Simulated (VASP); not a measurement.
# TeAs (Fm-3m) in VASP: notebook

The runs below take TeAs through single point, with PBEsol+D3(BJ).

Program: VASP 6.6.1. These are calculated values, not measurements. Logs are shortened: lines on timing, memory, paths and dates and some standing lists are left out, and cuts for length are marked.

## 1. The cell of the first run

The structure is cubic, space group Fm-3m (No. 225). The conventional cell has a = 5.775 Å, b = 5.775 Å, c = 5.775 Å, α = 90.00°, β = 90.00°, γ = 90.00°. Te (site symmetry m-3m) has 6 As at 2.89 Å within 3.8 Å. As (site symmetry m-3m) has 6 Te at 2.89 Å within 3.8 Å.

## 2. Single point, PBEsol+D3(BJ)

File INCAR:

```
PREC = Accurate
ENCUT = 500
EDIFF = 1E-6
ISMEAR = 0
SIGMA = 0.1
LREAL = False
LASPH = True
NELM = 120
ALGO = Normal
ISIF = 2
LWAVE = False
LCHARG = True
GGA = PS
IVDW = 12
LELF = True
LVHAR = True
NBANDS = 12
GGA_COMPAT = False
```

File KPOINTS:

```
Automatic mesh
0
Gamma
  12 12 12
```

File POSCAR:

```
TeAs
1.0
    0.0000000000      2.8874411427      2.8874411427
    2.8874411427      0.0000000000      2.8874411427
    2.8874411427      2.8874411427      0.0000000000
Te As
1 1
Direct
    0.5000000000      0.5000000000      0.5000000000
    0.0000000000      0.0000000000      0.0000000000
```

Potentials or basis: VASP PAW PBE potentials, release 64 (Te, As).

On the command line:

```sh
$ cat potpaw_PBE.64/Te/POTCAR potpaw_PBE.64/As/POTCAR > POTCAR
$ mpirun -np 1 vasp_std > vasp.out
```

OUTCAR:

```text
PREC = Accurate
   ENCUT = 500
   EDIFF = 1E-6
   ISMEAR = 0
   LREAL = False
   LASPH = True
   NELM = 120
   ISIF = 2
   GGA = PS
   IVDW = 12
 IVDW          = 12

 ion  position               nearest neighbor table
   1  0.500  0.500  0.500-   2 2.89   2 2.89   2 2.89   2 2.89   2 2.89   2 2.89
   2  0.000  0.000  0.000-   1 2.89   1 2.89   1 2.89   1 2.89   1 2.89   1 2.89

  LATTYP: Found a face centered cubic cell.
 ALAT       =     5.7748822854

  Lattice vectors:

 A1 = (   0.0000000000,   2.8874411427,   2.8874411427)
 A2 = (   2.8874411427,   0.0000000000,   2.8874411427)
 A3 = (   2.8874411427,   2.8874411427,   0.0000000000)

Analysis of symmetry for initial positions (statically):
=====================================================================
 Subroutine PRICEL returns:
 Original cell was already a primitive cell.

 Routine SETGRP: Setting up the symmetry group for a
 face centered cubic supercell.

 Subroutine GETGRP returns: Found 48 space group operations
 (whereof 48 operations were pure point group operations)
 out of a pool of 48 trial point group operations.

The static configuration has the point symmetry O_h .

Analysis of symmetry for dynamics (positions and initial velocities):
=====================================================================
 Subroutine PRICEL returns:
 Original cell was already a primitive cell.

 Routine SETGRP: Setting up the symmetry group for a
 face centered cubic supercell.

 Subroutine GETGRP returns: Found 48 space group operations
 (whereof 48 operations were pure point group operations)
 out of a pool of 48 trial point group operations.

The dynamic configuration has the point symmetry O_h .

 Subroutine INISYM returns: Found 48 space group operations
 (whereof 48 operations are pure point group operations),
 and found     1 'primitive' translations

----------------------------------------------------------------------------------------

                                     Primitive cell

  volume of cell :      48.1470

  direct lattice vectors                    reciprocal lattice vectors
     0.000000000  2.887441143  2.887441143    -0.173163703  0.173163703  0.173163703
     2.887441143  0.000000000  2.887441143     0.173163703 -0.173163703  0.173163703
     2.887441143  2.887441143  0.000000000     0.173163703  0.173163703 -0.173163703

  length of vectors
     4.083458425  4.083458425  4.083458425     0.299928331  0.299928331  0.299928331

  position of ions in fractional coordinates (direct lattice)
     0.500000000  0.500000000  0.500000000
     0.000000000  0.000000000  0.000000000

  ion indices of the primitive-cell ions
   primitive index   ion index
                 1           1
                 2           2

----------------------------------------------------------------------------------------

 KPOINTS: Automatic mesh

Automatic generation of k-mesh.
 Grid dimensions read from file:
 generate k-points for:   12   12   12

 Generating k-lattice:

  Cartesian coordinates                     Fractional coordinates (reciprocal lattice)
    -0.014430309  0.014430309  0.014430309     0.083333333  0.000000000  0.000000000
     0.014430309 -0.014430309  0.014430309     0.000000000  0.083333333  0.000000000
     0.014430309  0.014430309 -0.014430309     0.000000000  0.000000000  0.083333333

  Length of vectors
     0.024994028  0.024994028  0.024994028

  Shift w.r.t. Gamma in fractional coordinates (k-lattice)
     0.000000000  0.000000000  0.000000000

 Subroutine IBZKPT returns following result:
 ===========================================

 Found     72 irreducible k-points:

 Following reciprocal coordinates:
            Coordinates               Weight
  0.000000  0.000000  0.000000      1.000000
  0.083333  0.000000  0.000000      8.000000
  0.166667  0.000000  0.000000      8.000000
  0.250000  0.000000  0.000000      8.000000
  0.333333  0.000000  0.000000      8.000000
  0.416667  0.000000  0.000000      8.000000
[... 16 lines left out ...]
  0.500000  0.166667  0.000000     24.000000
 -0.416667  0.166667  0.000000     24.000000
 [... further k-points ...]
   k-points           NKPTS =     72   k-points in BZ     NKDIM =     72   number of bands    NBANDS=     12
   number of dos      NEDOS =    301   number of ions     NIONS =      2
   total plane-waves  NPLWV =  27000
   dimension x,y,z NGX =    30 NGY =   30 NGZ =   30
   dimension x,y,z NGXF=    60 NGYF=   60 NGZF=   60
   ions per type =               1   1
   NGX,Y,Z   is equivalent  to a cutoff of  12.21, 12.21, 12.21 a.u.
   NGXF,Y,Z  is equivalent  to a cutoff of  24.43, 24.43, 24.43 a.u.
 SYSTEM =  unknown system
   PREC   = accura    normal or accurate (medium, high low for compatibility)
   ISTART =      0    job   : 0-new  1-cont  2-samecut
   ICHARG =      2    charge: 1-file 2-atom 10-const
   ISPIN  =      1    spin polarized calculation?
   LNONCOLLINEAR =      F non collinear calculations
   LSORBIT =      F    spin-orbit coupling
   LASPH  =      T    aspherical Exc in radial PAW
   ENCUT  =  500.0 eV  36.75 Ry    6.06 a.u.   7.45  7.45  7.45*2*pi/ulx,y,z
   NELM   =    120;   NELMIN=  2; NELMDL= -5     # of ELM steps
   EDIFF  = 0.1E-05   stopping-criterion for ELM
   LREAL  =      F    real-space projection
   EDIFFG = 0.1E-04   stopping-criterion for IOM
   NSW    =      0    number of steps for IOM
   IBRION =     -1    ionic relax: 0-MD 1-quasi-New 2-CG
   NFREE  =      0    steps in history (QN), initial steepest desc. (CG)
   ISIF   =      2    stress and relaxation
   ISYM   =      2    0-nonsym 1-usesym 2-fastsym
   POTIM  = 0.5000    time-step for ionic-motion
   TEBEG  =    0.0;   TEEND  =   0.0 temperature during run
   PSTRESS=    0.0 pullay stress
   NELECT =      11.0000    total number of electrons
   NUPDOWN=      -1.0000    fix difference up-down
   EMIN   =  10.00;   EMAX   =-10.00  energy-range for DOS
   EFERMI =   0.00;   METHOD = LEGACY
   ISMEAR =     0;   SIGMA  =   0.10  broadening in eV -4-tet -1-fermi 0-gaus
   EFERMI_NEDOS =   21; number of points for ismear=-14 and -15
   IALGO  =     38    algorithm
   IMIX   =      4    mixing-type and parameters
     AMIX     =   0.40;   BMIX     =  1.00
     AMIX_MAG =   1.60;   BMIX_MAG =  1.00
  volume/ion in A,a.u.               =      24.07       162.46
  Fermi-wavevector in a.u.,A,eV,Ry     =   1.000805  1.891246 13.627727  1.001610
  Thomas-Fermi vector in A             =   2.133185
   LORBIT       =      0    0 simple, 1 ext, 2 COOP (PROOUT), +10 PAW based schemes
   GGA     = PS    functional components
   LHFCALC =     F    Hartree Fock is set to
   AEXX    =    0.0000 exact exchange contribution
   IVDW    =    12    specifies the selected vdW correction
   LEPSILON=     F    determine dielectric tensor
   LRPA    =     F    only Hartree local field effects (RPA)
 non-spin polarized calculation
 Gauss-broadening in eV      SIGMA  =   0.10
  energy-cutoff  :      500.00
  volume of cell :       48.15
 maximum number of plane-waves:      1245
 NGX is ok and might be reduce to    30
   NGX = 15   NGY = 15   NGZ = 15

 number of electron      10.9999999 magnetization

 Free energy of the ion-electron system (eV)
  ---------------------------------------------------
  ext. energy  EPLUGINS =         0.00000000
  ---------------------------------------------------
  free energy    TOTEN  =        -8.48383163 eV

  energy without entropy =       -8.47798907  energy(sigma->0) =       -8.48091035

 E-fermi :   7.2935     XC(G=0): -10.2722

 val. band max:        7.2777953489   @ k =   0.5000   0.0833   0.0000
 cond. band min:       7.3091804466   @ k =   0.4167   0.1667   0.0833
 fundamental gap:      0.0313850977
 Fermi energy:         7.2934747798

 k-point     1 :       0.0000    0.0000    0.0000
  band No.  band energies     occupation
      1      -7.5914      2.00000
      2       0.7101      2.00000
      3       4.5348      2.00000
      4       4.5348      2.00000
      5       4.5348      2.00000
      6       9.8351      0.00000
      7       9.8351      0.00000
      8       9.8351      0.00000
      9      12.0433      0.00000
     10      12.0433      0.00000
     11      12.0433      0.00000
     12      14.3025      0.00000

 k-point     2 :       0.0833    0.0000    0.0000
  band No.  band energies     occupation
      1      -7.5082      2.00000
      2       0.3647      2.00000
      3       4.5495      2.00000
      4       4.5495      2.00000
      5       4.7192      2.00000
      6       9.4638      0.00000
      7       9.4638      0.00000
      8       9.5624      0.00000
      9      11.9704      0.00000
     10      12.2088      0.00000
     11      12.2088      0.00000
     12      14.8199      0.00000

 k-point     3 :       0.1667    0.0000    0.0000
  band No.  band energies     occupation
      1      -7.2593      2.00000
      2      -0.4724      2.00000
      3       4.6022      2.00000
      4       4.6022      2.00000
      5       5.0886      2.00000
      6       8.6630      0.00000
      7       8.6630      0.00000
      8       8.9335      0.00000
      9      12.0389      0.00000
     10      12.6948      0.00000
     11      12.6948      0.00000
     12      16.0572      0.00000

 k-point     4 :       0.2500    0.0000    0.0000
  band No.  band energies     occupation
      1      -6.8482      2.00000
      2      -1.5195      2.00000
      3       4.7143      2.00000
      4       4.7143      2.00000
      5       5.4266      2.00000
      6       7.7880      0.00000
      7       7.7880      0.00000
      8       8.2185      0.00000
      9      12.5152      0.00000
     10      13.4763      0.00000
     11      13.4763      0.00000
     12      17.6493      0.00000

 k-point     5 :       0.3333    0.0000    0.0000
  band No.  band energies     occupation
      1      -6.2818      2.00000
      2      -2.6135      2.00000
      3       4.9096      2.00000
      4       4.9096      2.00000
      5       5.6950      2.00000
      6       6.9813      1.99999
      7       6.9813      1.99999
      8       7.5630      0.00014
      9      13.4124      0.00000
     10      14.5226      0.00000
     11      14.5226      0.00000
     12      18.6239      0.00000
[... 228 lines left out ...]
      1      -6.4108      2.00000
      2      -1.9177      2.00000
      3       3.5843      2.00000
      4       3.7826      2.00000
      5       4.3064      2.00000
      6       8.2480      0.00000
      7       9.4104      0.00000
      8       9.6505      0.00000
      9      10.9288      0.00000
     10      15.2552      0.00000
     11      15.5130      0.00000
     12      16.7776      0.00000

 k-point    22 :       0.4167    0.1667    0.0000
  band No.  band energies     occupation
      1      -5.8210      2.00000
      2      -2.8679      2.00000
      3       3.5720      2.00000
      4       3.6714      2.00000
      5       3.9832      2.00000
      6       8.6804      0.00000
      7       8.7343      0.00000
      8       9.1316      0.00000
      9      11.7188      0.00000
     10      16.3275      0.00000
     11      16.7611      0.00000
     12      17.5187      0.00000

 k-point    23 :       0.5000    0.1667    0.0000
  band No.  band energies     occupation
      1      -5.1259      2.00000
      2      -3.7928      2.00000
      3       3.0254      2.00000
      4       3.9196      2.00000
      5       4.2957      2.00000
      6       7.9767      0.00000
      7       8.4667      0.00000
      8       9.3408      0.00000
      9      12.8753      0.00000
     10      16.1618      0.00000
     11      17.1772      0.00000
     12      17.6230      0.00000

 k-point    24 :      -0.4167    0.1667    0.0000
  band No.  band energies     occupation
      1      -4.8721      2.00000
      2      -4.1042      2.00000
      3       2.6830      2.00000
      4       4.3318      2.00000
      5       4.7267      2.00000
      6       7.3316      0.58967
      7       7.9803      0.00000
      8       9.8210      0.00000
      9      14.2906      0.00000
     10      14.7176      0.00000
     11      15.7096      0.00000
     12      18.6760      0.00000

 [... further k-points ...]

------------------------ aborting loop because EDIFF is reached ----------------------------------------

 Edisp (eV)   -0.88689

 E8    (eV) :    -0.5880

  FORCE on cell =-STRESS in cart. coord.  units (eV):
  Direction    XX          YY          ZZ          XY          YZ          ZX
  --------------------------------------------------------------------------------------
  -------------------------------------------------------------------------------------
  Total       0.04195     0.04195     0.04195     0.00000     0.00000    -0.00000
  in kB       1.39600     1.39600     1.39600     0.00000     0.00000    -0.00000
  external pressure =        1.40 kB  Pullay stress =        0.00 kB

 VOLUME and BASIS-vectors are now :
 -----------------------------------------------------------------------------
  energy-cutoff  :      500.00
  volume of cell :       48.15
      direct lattice vectors                 reciprocal lattice vectors
     0.000000000  2.887441143  2.887441143    -0.173163703  0.173163703  0.173163703
     2.887441143  0.000000000  2.887441143     0.173163703 -0.173163703  0.173163703
     2.887441143  2.887441143  0.000000000     0.173163703  0.173163703 -0.173163703

 POSITION                                       TOTAL-FORCE (eV/Angst)
 -----------------------------------------------------------------------------------
      2.88744      2.88744      2.88744         0.000000      0.000000     -0.000000
      0.00000      0.00000      0.00000         0.000000      0.000000      0.000000
 -----------------------------------------------------------------------------------
    total drift:                               -0.000000     -0.000000      0.000000

  FREE ENERGIE OF THE ION-ELECTRON SYSTEM (eV)
  ---------------------------------------------------
  free  energy   TOTEN  =        -9.3707252004 eV

  energy  without entropy=       -9.3648826419  energy(sigma->0) =       -9.36780392
```

Run time: 23 s. Hardware: 1 thread of Intel Xeon Platinum 8375C at 2.90GHz (Ice Lake), shared host; peak memory 0.2 GiB.

What came out:

```yaml
Free_energy: -9.3707 eV
Pressure: 0.1 GPa
Band_gap_on_the_k_mesh: zero (an odd number of electrons leaves a band half filled)
Dispersion_energy_per_atom: -0.443 eV
```

Caveat: the PAW data sets were made with another functional, which shifts forces and pressure a little; spin-orbit coupling is left out, which moves the levels of the heavy elements.

## 3. Single point, PBEsol+D3(BJ)

File INCAR:

```
SYSTEM = TeAs
PREC = Accurate ; ENCUT = 500
EDIFF = 1E-6 ; ISMEAR = 0
SIGMA = 0.15 ; LREAL = .FALSE.
LASPH = .TRUE. ; NELM = 120
ALGO = Normal ; ISIF = 2
LWAVE = .FALSE. ; LCHARG = .TRUE.
GGA = PS ; IVDW = 12
LELF = .TRUE. ; LVHAR = .TRUE.
NBANDS = 12 ; GGA_COMPAT = .FALSE.
```

File KPOINTS:

```
Automatic mesh
0
G
  18 18 18
  0 0 0
```

POSCAR is that of step 2.

Potentials or basis: VASP PAW PBE potentials, release 64 (Te, As).

On the command line:

```sh
$ cat potpaw_PBE.64/Te/POTCAR potpaw_PBE.64/As/POTCAR > POTCAR
$ mpirun -np 1 vasp_std > vasp.out
```

Wall time 59 s (1 thread of Intel Xeon Platinum 8375C at 2.90GHz (Ice Lake), shared host); peak memory 0.26 GiB.

Results (log left out):

```
Free energy                : -9.3741 eV
Pressure                   : 0.0 GPa
Band gap on the k mesh     : zero (an odd number of electrons leaves a band half filled)
Dispersion energy per atom : -0.443 eV
```

Levels at points of the mesh, in eV from the Fermi level:
```csv
k point,band 2,band 3,band 4,band 5,band 6,band 7,band 8,band 9
"(0.00, 0.00, 0.00)",-6.60,-2.77,-2.77,-2.77,2.53,2.53,2.53,4.74
"(0.50, 0.00, 0.00)",-11.71,-1.85,-1.85,-1.40,-1.40,-1.25,-0.50,8.59
"(0.50, 0.50, 0.00)",-9.52,-7.09,-4.84,-4.84,1.73,4.52,4.52,6.42
```

Caveat: the PAW data sets were made with another functional, which shifts forces and pressure a little; spin-orbit coupling is left out, which moves the levels of the heavy elements.
